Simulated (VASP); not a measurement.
# CeO2: structure and properties in VASP, part 5 of 11

What structure and properties does PBE + U give CeO2, and how near are they to the measured ones? The start is a cell from a database of measured crystal structures.

VASP 6.6.1, plane waves and PAW; the level of theory is named at each step.

Still holding for the runs below: DFT+U on an f shell has many metastable occupations, and no search among them was made.

So far, gap on the k-mesh (eV): step 2 (full relaxation (PBE + U)) 2.37; step 3 (second relaxation) 2.37.

### Step 6. Density of states (PBE + U)

Level of this step: PBE, DFT+U (Ce f 5 eV), spin-polarised from a ferromagnetic start (one magnetic atom a cell); plane waves and PAW (Ce, O) (VASP).

A density of states needs more k-points than a total energy; ISMEAR = -5 takes tetrahedra, and LORBIT projects the states on the PAW spheres. The mesh is finer than in the run before.

The input, INCAR:

```
SYSTEM = CeO2
PREC = Accurate
ENCUT = 520
EDIFF = 1E-06
NELM = 100
ISMEAR = -5
SIGMA = 0.05
LREAL = .FALSE.
ALGO = Normal
GGA = PE
NBANDS = 26
ISPIN = 2
MAGMOM = 1 0 0
LDAU = .TRUE.
LDAUTYPE = 2
LDAUL = 3 -1
LDAUU = 5 0
LDAUJ = 0 0
LDAUPRINT = 1
LASPH = .TRUE.
LMAXMIX = 6
LORBIT = 11
LWAVE = .FALSE.
LCHARG = .FALSE.
KPAR = 2
NEDOS = 2001
```

The input, POSCAR:

```
CeO2
1.0
    0.0000000000      2.7505831653      2.7505831653
    2.7505831653      0.0000000000      2.7505831653
    2.7505831653      2.7505831653      0.0000000000
Ce O
1 2
Direct
    0.0000000000      0.0000000000      0.0000000000
    0.2500000000      0.2500000000      0.2500000000
    0.7500000000      0.7500000000      0.7500000000
```

The input, KPOINTS:

```
Automatic mesh
0
Gamma
9 9 9
0 0 0
```

The projector-augmented-wave data sets are Ce and O (PBE family, release 64).

On the command line:

```sh
$ mpirun -np 2 vasp_std
```

The log of the run:

```text
[... set-up lines as in an earlier step ...]
 entering main loop
       N       E                     dE             d eps       ncg     rms          rms(c)
DAV:   1     0.221546949043E+03    0.22155E+03   -0.10366E+04  3962   0.115E+03
DAV:   2    -0.424619656250E+01   -0.22579E+03   -0.17599E+03  3946   0.248E+02
DAV:   3    -0.303437256163E+02   -0.26098E+02   -0.25331E+02  4354   0.100E+02
DAV:   4    -0.310432770010E+02   -0.69955E+00   -0.69643E+00  5232   0.150E+01
DAV:   5    -0.310965007830E+02   -0.53224E-01   -0.53104E-01  5576   0.253E+00    0.240E+01
DAV:   6    -0.251517276780E+02    0.59448E+01   -0.24297E+01  5146   0.340E+01    0.106E+01
DAV:   7    -0.248959580325E+02    0.25577E+00   -0.54566E+00  5062   0.345E+01    0.125E+01
DAV:   8    -0.246057923261E+02    0.29017E+00   -0.76868E-01  4622   0.593E+00    0.910E+00
DAV:   9    -0.246510567946E+02   -0.45264E-01   -0.20039E+00  4526   0.145E+01    0.724E+00
DAV:  10    -0.243814895961E+02    0.26957E+00   -0.39282E-01  5702   0.649E+00    0.317E+00
DAV:  11    -0.243838894821E+02   -0.23999E-02   -0.14625E-02  4006   0.737E-01    0.311E+00
DAV:  12    -0.243341197199E+02    0.49770E-01   -0.39740E-02  4992   0.232E+00    0.113E+00
DAV:  13    -0.243265662498E+02    0.75535E-02   -0.17675E-02  5414   0.110E+00    0.348E-01
DAV:  14    -0.243261812304E+02    0.38502E-03   -0.10299E-03  4650   0.204E-01    0.308E-01
DAV:  15    -0.243251705368E+02    0.10107E-02   -0.15785E-03  4626   0.415E-01    0.109E-01
DAV:  16    -0.243255738424E+02   -0.40331E-03   -0.21888E-03  4702   0.480E-01    0.216E-01
DAV:  17    -0.243253411239E+02    0.23272E-03   -0.24475E-04  5226   0.119E-01    0.152E-01
DAV:  18    -0.243253924272E+02   -0.51303E-04   -0.24578E-05  5352   0.411E-02    0.168E-01
DAV:  19    -0.243250597947E+02    0.33263E-03   -0.49420E-04  4632   0.245E-01    0.244E-02
DAV:  20    -0.243250601793E+02   -0.38457E-06   -0.54365E-05  4558   0.463E-02    0.157E-02
DAV:  21    -0.243250600841E+02    0.95175E-07   -0.85227E-06  5580   0.235E-02
   1 F= -.24325060E+02 E0= -.24325060E+02  d E =0.000000E+00  mag=    -0.0000
```

The job ended after 1.8 min (2 MPI ranks of AMD EPYC 7R43, shared host; peak memory 0.41 GiB).

OUTCAR, selected parts (step 6):

```text
   k-points           NKPTS =     35   k-points in BZ     NKDIM =     35   number of bands    NBANDS=     26

   NELECT =      24.0000    total number of electrons

atom =   1  type =  1  l = 3

 onsite density matrix

spin component  1

  0.0386 -0.0000  0.0103  0.0000  0.0000  0.0000 -0.0000
 -0.0000  0.1384 -0.0000 -0.0000 -0.0000 -0.0000 -0.0000
  0.0103 -0.0000  0.0333  0.0000  0.0000  0.0000  0.0000
  0.0000 -0.0000  0.0000  0.0466 -0.0000  0.0000  0.0000
  0.0000 -0.0000  0.0000 -0.0000  0.0333 -0.0000 -0.0103
  0.0000 -0.0000  0.0000  0.0000 -0.0000  0.0253  0.0000
 -0.0000 -0.0000  0.0000  0.0000 -0.0103  0.0000  0.0386

spin component  2

  0.0386 -0.0000  0.0103  0.0000  0.0000  0.0000 -0.0000
 -0.0000  0.1385 -0.0000 -0.0000 -0.0000 -0.0000 -0.0000
  0.0103 -0.0000  0.0333  0.0000  0.0000  0.0000  0.0000
  0.0000 -0.0000  0.0000  0.0467 -0.0000  0.0000  0.0000
  0.0000 -0.0000  0.0000 -0.0000  0.0333 -0.0000 -0.0103
  0.0000 -0.0000  0.0000  0.0000 -0.0000  0.0253  0.0000
 -0.0000 -0.0000  0.0000  0.0000 -0.0103  0.0000  0.0386

 occupancies and eigenvectors

  o =  0.0253  v =  0.6124  0.0000 -0.7906 -0.0000  0.0038  0.0003  0.0029  0.0000  0.0000  0.0000  0.0000  0.0000  0.0000  0.0000      0.0000  0.0000  0.0000  0.0000  0.0000  0.0000  0.0000  0.0000  0.0000  0.0000  0.0000  0.0000  0.0000  0.0000
  o =  0.0253  v = -0.0029  0.0000  0.0038 -0.0000  0.7906  0.0004  0.6124  0.0000  0.0000  0.0000  0.0000  0.0000  0.0000  0.0000      0.0000  0.0000  0.0000  0.0000  0.0000  0.0000  0.0000  0.0000  0.0000  0.0000  0.0000  0.0000  0.0000  0.0000
  o =  0.0253  v = -0.0002  0.0000  0.0003 -0.0000 -0.0003  1.0000 -0.0002  0.0000  0.0000  0.0000  0.0000  0.0000  0.0000  0.0000      0.0000  0.0000  0.0000  0.0000  0.0000  0.0000  0.0000  0.0000  0.0000  0.0000  0.0000  0.0000  0.0000  0.0000
  o =  0.0253  v =  0.0000  0.0000  0.0000  0.0000  0.0000  0.0000  0.0000  0.6124  0.0000 -0.7906 -0.0000  0.0045  0.0002  0.0035      0.0000  0.0000  0.0000  0.0000  0.0000  0.0000  0.0000  0.0000  0.0000  0.0000  0.0000  0.0000  0.0000  0.0000
  o =  0.0253  v =  0.0000  0.0000  0.0000  0.0000  0.0000  0.0000  0.0000 -0.0035  0.0000  0.0045 -0.0000  0.7906  0.0011  0.6124      0.0000  0.0000  0.0000  0.0000  0.0000  0.0000  0.0000  0.0000  0.0000  0.0000  0.0000  0.0000  0.0000  0.0000
  o =  0.0253  v =  0.0000  0.0000  0.0000  0.0000  0.0000  0.0000  0.0000 -0.0001 -0.0000  0.0002 -0.0000 -0.0009  1.0000 -0.0007      0.0000  0.0000  0.0000  0.0000  0.0000  0.0000  0.0000  0.0000  0.0000  0.0000  0.0000  0.0000  0.0000  0.0000
  o =  0.0466  v =  0.0003 -0.0000  0.0002 -1.0000  0.0001 -0.0000 -0.0001  0.0000  0.0000  0.0000  0.0000  0.0000  0.0000  0.0000      0.0000  0.0000  0.0000  0.0000  0.0000  0.0000  0.0000  0.0000  0.0000  0.0000  0.0000  0.0000  0.0000  0.0000
  o =  0.0466  v = -0.7903 -0.0000 -0.6122 -0.0003  0.0163 -0.0000 -0.0210  0.0000  0.0000  0.0000  0.0000  0.0000  0.0000  0.0000      0.0000  0.0000  0.0000  0.0000  0.0000  0.0000  0.0000  0.0000  0.0000  0.0000  0.0000  0.0000  0.0000  0.0000
  o =  0.0466  v = -0.0210  0.0000 -0.0163 -0.0001 -0.6122  0.0000  0.7903  0.0000  0.0000  0.0000  0.0000  0.0000  0.0000  0.0000      0.0000  0.0000  0.0000  0.0000  0.0000  0.0000  0.0000  0.0000  0.0000  0.0000  0.0000  0.0000  0.0000  0.0000
  o =  0.0467  v =  0.0000  0.0000  0.0000  0.0000  0.0000  0.0000  0.0000  0.0002  0.0000  0.0001 -1.0000  0.0004 -0.0000 -0.0005      0.0000  0.0000  0.0000  0.0000  0.0000  0.0000  0.0000  0.0000  0.0000  0.0000  0.0000  0.0000  0.0000  0.0000
  o =  0.0467  v =  0.0000  0.0000  0.0000  0.0000  0.0000  0.0000  0.0000 -0.7903  0.0000 -0.6122 -0.0002  0.0145 -0.0000 -0.0188      0.0000  0.0000  0.0000  0.0000  0.0000  0.0000  0.0000  0.0000  0.0000  0.0000  0.0000  0.0000  0.0000  0.0000
  o =  0.0467  v =  0.0000  0.0000  0.0000  0.0000  0.0000  0.0000  0.0000 -0.0188  0.0000 -0.0145 -0.0006 -0.6122  0.0000  0.7903      0.0000  0.0000  0.0000  0.0000  0.0000  0.0000  0.0000  0.0000  0.0000  0.0000  0.0000  0.0000  0.0000  0.0000
  o =  0.1384  v = -0.0000 -1.0000  0.0000  0.0000  0.0000  0.0000  0.0000  0.0000  0.0000  0.0000  0.0000  0.0000  0.0000  0.0000      0.0000  0.0000  0.0000  0.0000  0.0000  0.0000  0.0000  0.0000  0.0000  0.0000  0.0000  0.0000  0.0000  0.0000
  o =  0.1385  v =  0.0000  0.0000  0.0000  0.0000  0.0000  0.0000  0.0000  0.0000 -1.0000  0.0000  0.0000  0.0000  0.0000  0.0000      0.0000  0.0000  0.0000  0.0000  0.0000  0.0000  0.0000  0.0000  0.0000  0.0000  0.0000  0.0000  0.0000  0.0000

 E-fermi :   5.1553

 spin component 1
 k-point     1 :       0.0000    0.0000    0.0000
  band No.  band energies     occupation
    ...
      8       1.3843      1.00000
      9       1.3843      1.00000
     10       4.7387      1.00000
     11       4.7387      1.00000
     12       4.7387      1.00000
     13       7.5461      0.00000
     14       7.8953      0.00000
     15       7.8953      0.00000
     16       7.8953      0.00000
     17       8.2594      0.00000
    ...

 k-point     2 :       0.1111    0.0000    0.0000
  band No.  band energies     occupation
    ...
      8       1.4954      1.00000
      9       1.6801      1.00000
     10       4.5959      1.00000
     11       4.6689      1.00000
     12       4.6689      1.00000
     13       7.5592      0.00000
     14       7.8804      0.00000
     15       7.8804      0.00000
     16       7.8963      0.00000
     17       8.1666      0.00000
    ...

  Total       -0.0011684     -0.0011684     -0.0011684      0.0000000      0.0000000      0.0000000
  in kB       -0.0449776     -0.0449776     -0.0449776      0.0000000      0.0000000      0.0000000
  external PRESSURE =      -0.0449776 kB  Pullay stress =       0.0000000 kB

 POSITION                                       TOTAL-FORCE (eV/Angst)
 -----------------------------------------------------------------------------------
      0.00000      0.00000      0.00000         0.000000      0.000000     -0.000000
      1.37529      1.37529      1.37529        -0.000000     -0.000000      0.000000
      4.12587      4.12587      4.12587         0.000000      0.000000     -0.000000
 -----------------------------------------------------------------------------------
    total drift:                                0.000000     -0.000000      0.000000

  FREE ENERGIE OF THE ION-ELECTRON SYSTEM (eV)
  ---------------------------------------------------
  free  energy   TOTEN  =       -24.3250600841 eV

  energy  without entropy=      -24.3250600841  energy(sigma->0) =      -24.32506008

 magnetization (x)
# of ion       s       p       d       f       tot
--------------------------------------------------
    1       -0.000  -0.000   0.000  -0.000  -0.000
    2        0.000   0.000   0.000   0.000   0.000
    3        0.000   0.000   0.000   0.000   0.000
--------------------------------------------------
tot         -0.000  -0.000   0.000  -0.000  -0.000

[... 6 parts as in an earlier step ...]

[... 15 further parts left out ...]
```

Numbers from this step:

```
SCF cycles                     : 21
irreducible k-points           : 35
Fermi energy                   : 5.155 eV
pressure                       : -0.004498 GPa
valence top at k               : -0.2222, 0.2222, 0
conduction bottom at k         : 0.4444, 0, 0
least direct gap at k          : -0.3333, 0.2222, 0
gap on the k-mesh              : 2.290 eV
least direct gap on the k-mesh : 2.453 eV
```

The density of states has structure finer than the step of the table below, so its rows give means over 1 eV, whole bins alone (the curve runs from -12.0 to 5.21 eV). Peaks (eV: height): total down 2.4: 9.01, 2.6: 17.9, 2.8: 20.6, 2.9: 17.2; total up 2.4: 8.99, 2.6: 17.9, 2.8: 19.5, 2.9: 17.2; Ce f up 2.4: 8.41, 2.6: 17.3, 2.8: 18.8, 2.9: 15.6; Ce f down 2.4: 8.42, 2.6: 17.3, 2.8: 19.8, 2.9: 15.6; O p up -2.8: 1.57, -0.6: 1.75, -0.2: 2.30, 2.9: 1.19.

States under -12.0 eV and over 5.2 eV are left out. Density of states against energy, zero at the valence-band top; means over each step; 7 of 8 lines; values in states/eV/cell:

| energy (eV) | total down | total up | Ce f up | Ce f down | O p up | O p down | Ce d up |
| --- | --- | --- | --- | --- | --- | --- | --- |
| -5 | 0 | 0 | 0 | 0 | 0 | 0 | 0 |
| -4 | 0.0790 | 0.0790 | 2.9e-4 | 2.9e-4 | 0.0371 | 0.0371 | 0.0108 |
| -3 | 1.47 | 1.47 | 0.0136 | 0.0136 | 0.726 | 0.726 | 0.197 |
| -2 | 1.49 | 1.49 | 0.0558 | 0.0558 | 0.816 | 0.816 | 0.115 |
| -1 | 1.81 | 1.81 | 0.179 | 0.179 | 1.07 | 1.07 | 0.0640 |
| 0 | 1.06 | 1.06 | 0.0835 | 0.0835 | 0.687 | 0.687 | 0.0292 |
| 1 | 0 | 0 | 0 | 0 | 0 | 0 | 0 |
| 2 | 0.993 | 0.993 | 0.933 | 0.933 | 0.00888 | 0.00888 | 0.00604 |
| 3 | 6.03 | 5.99 | 5.60 | 5.64 | 0.210 | 0.210 | 0.0223 |
| 4 | 0 | 0 | 0 | 0 | 0 | 0 | 0 |

The gap on this mesh is 2.29 eV, over the 2.25 eV of the band run, since this mesh misses a band edge. In the top eV of the valence band the largest shares in the PAW spheres are O p 63 % and Ce f 9 %. The rest lies in smaller channels or between the spheres.

(Continued in part 6 of 11.)

[Lines on the potential files, build, host, timing and source positions are cut from VASP's logs without a mark.]

[Logs are printed without paths, hosts, clocks, repeated set-up lines and the standing remarks that a program may print on its own settings, such as how far it seeks lower states.]

[Hosts, paths, dates, database ids (printed as entryN), source tags and the programs' standing remarks are cut or masked in the printed files.]

[A measured line is paired with the nearest computed mode of its activity, which favours agreement.]

[In band tables of VASP the shares of atoms and orbitals are scaled to a sum of 1 inside the atoms' spheres.]
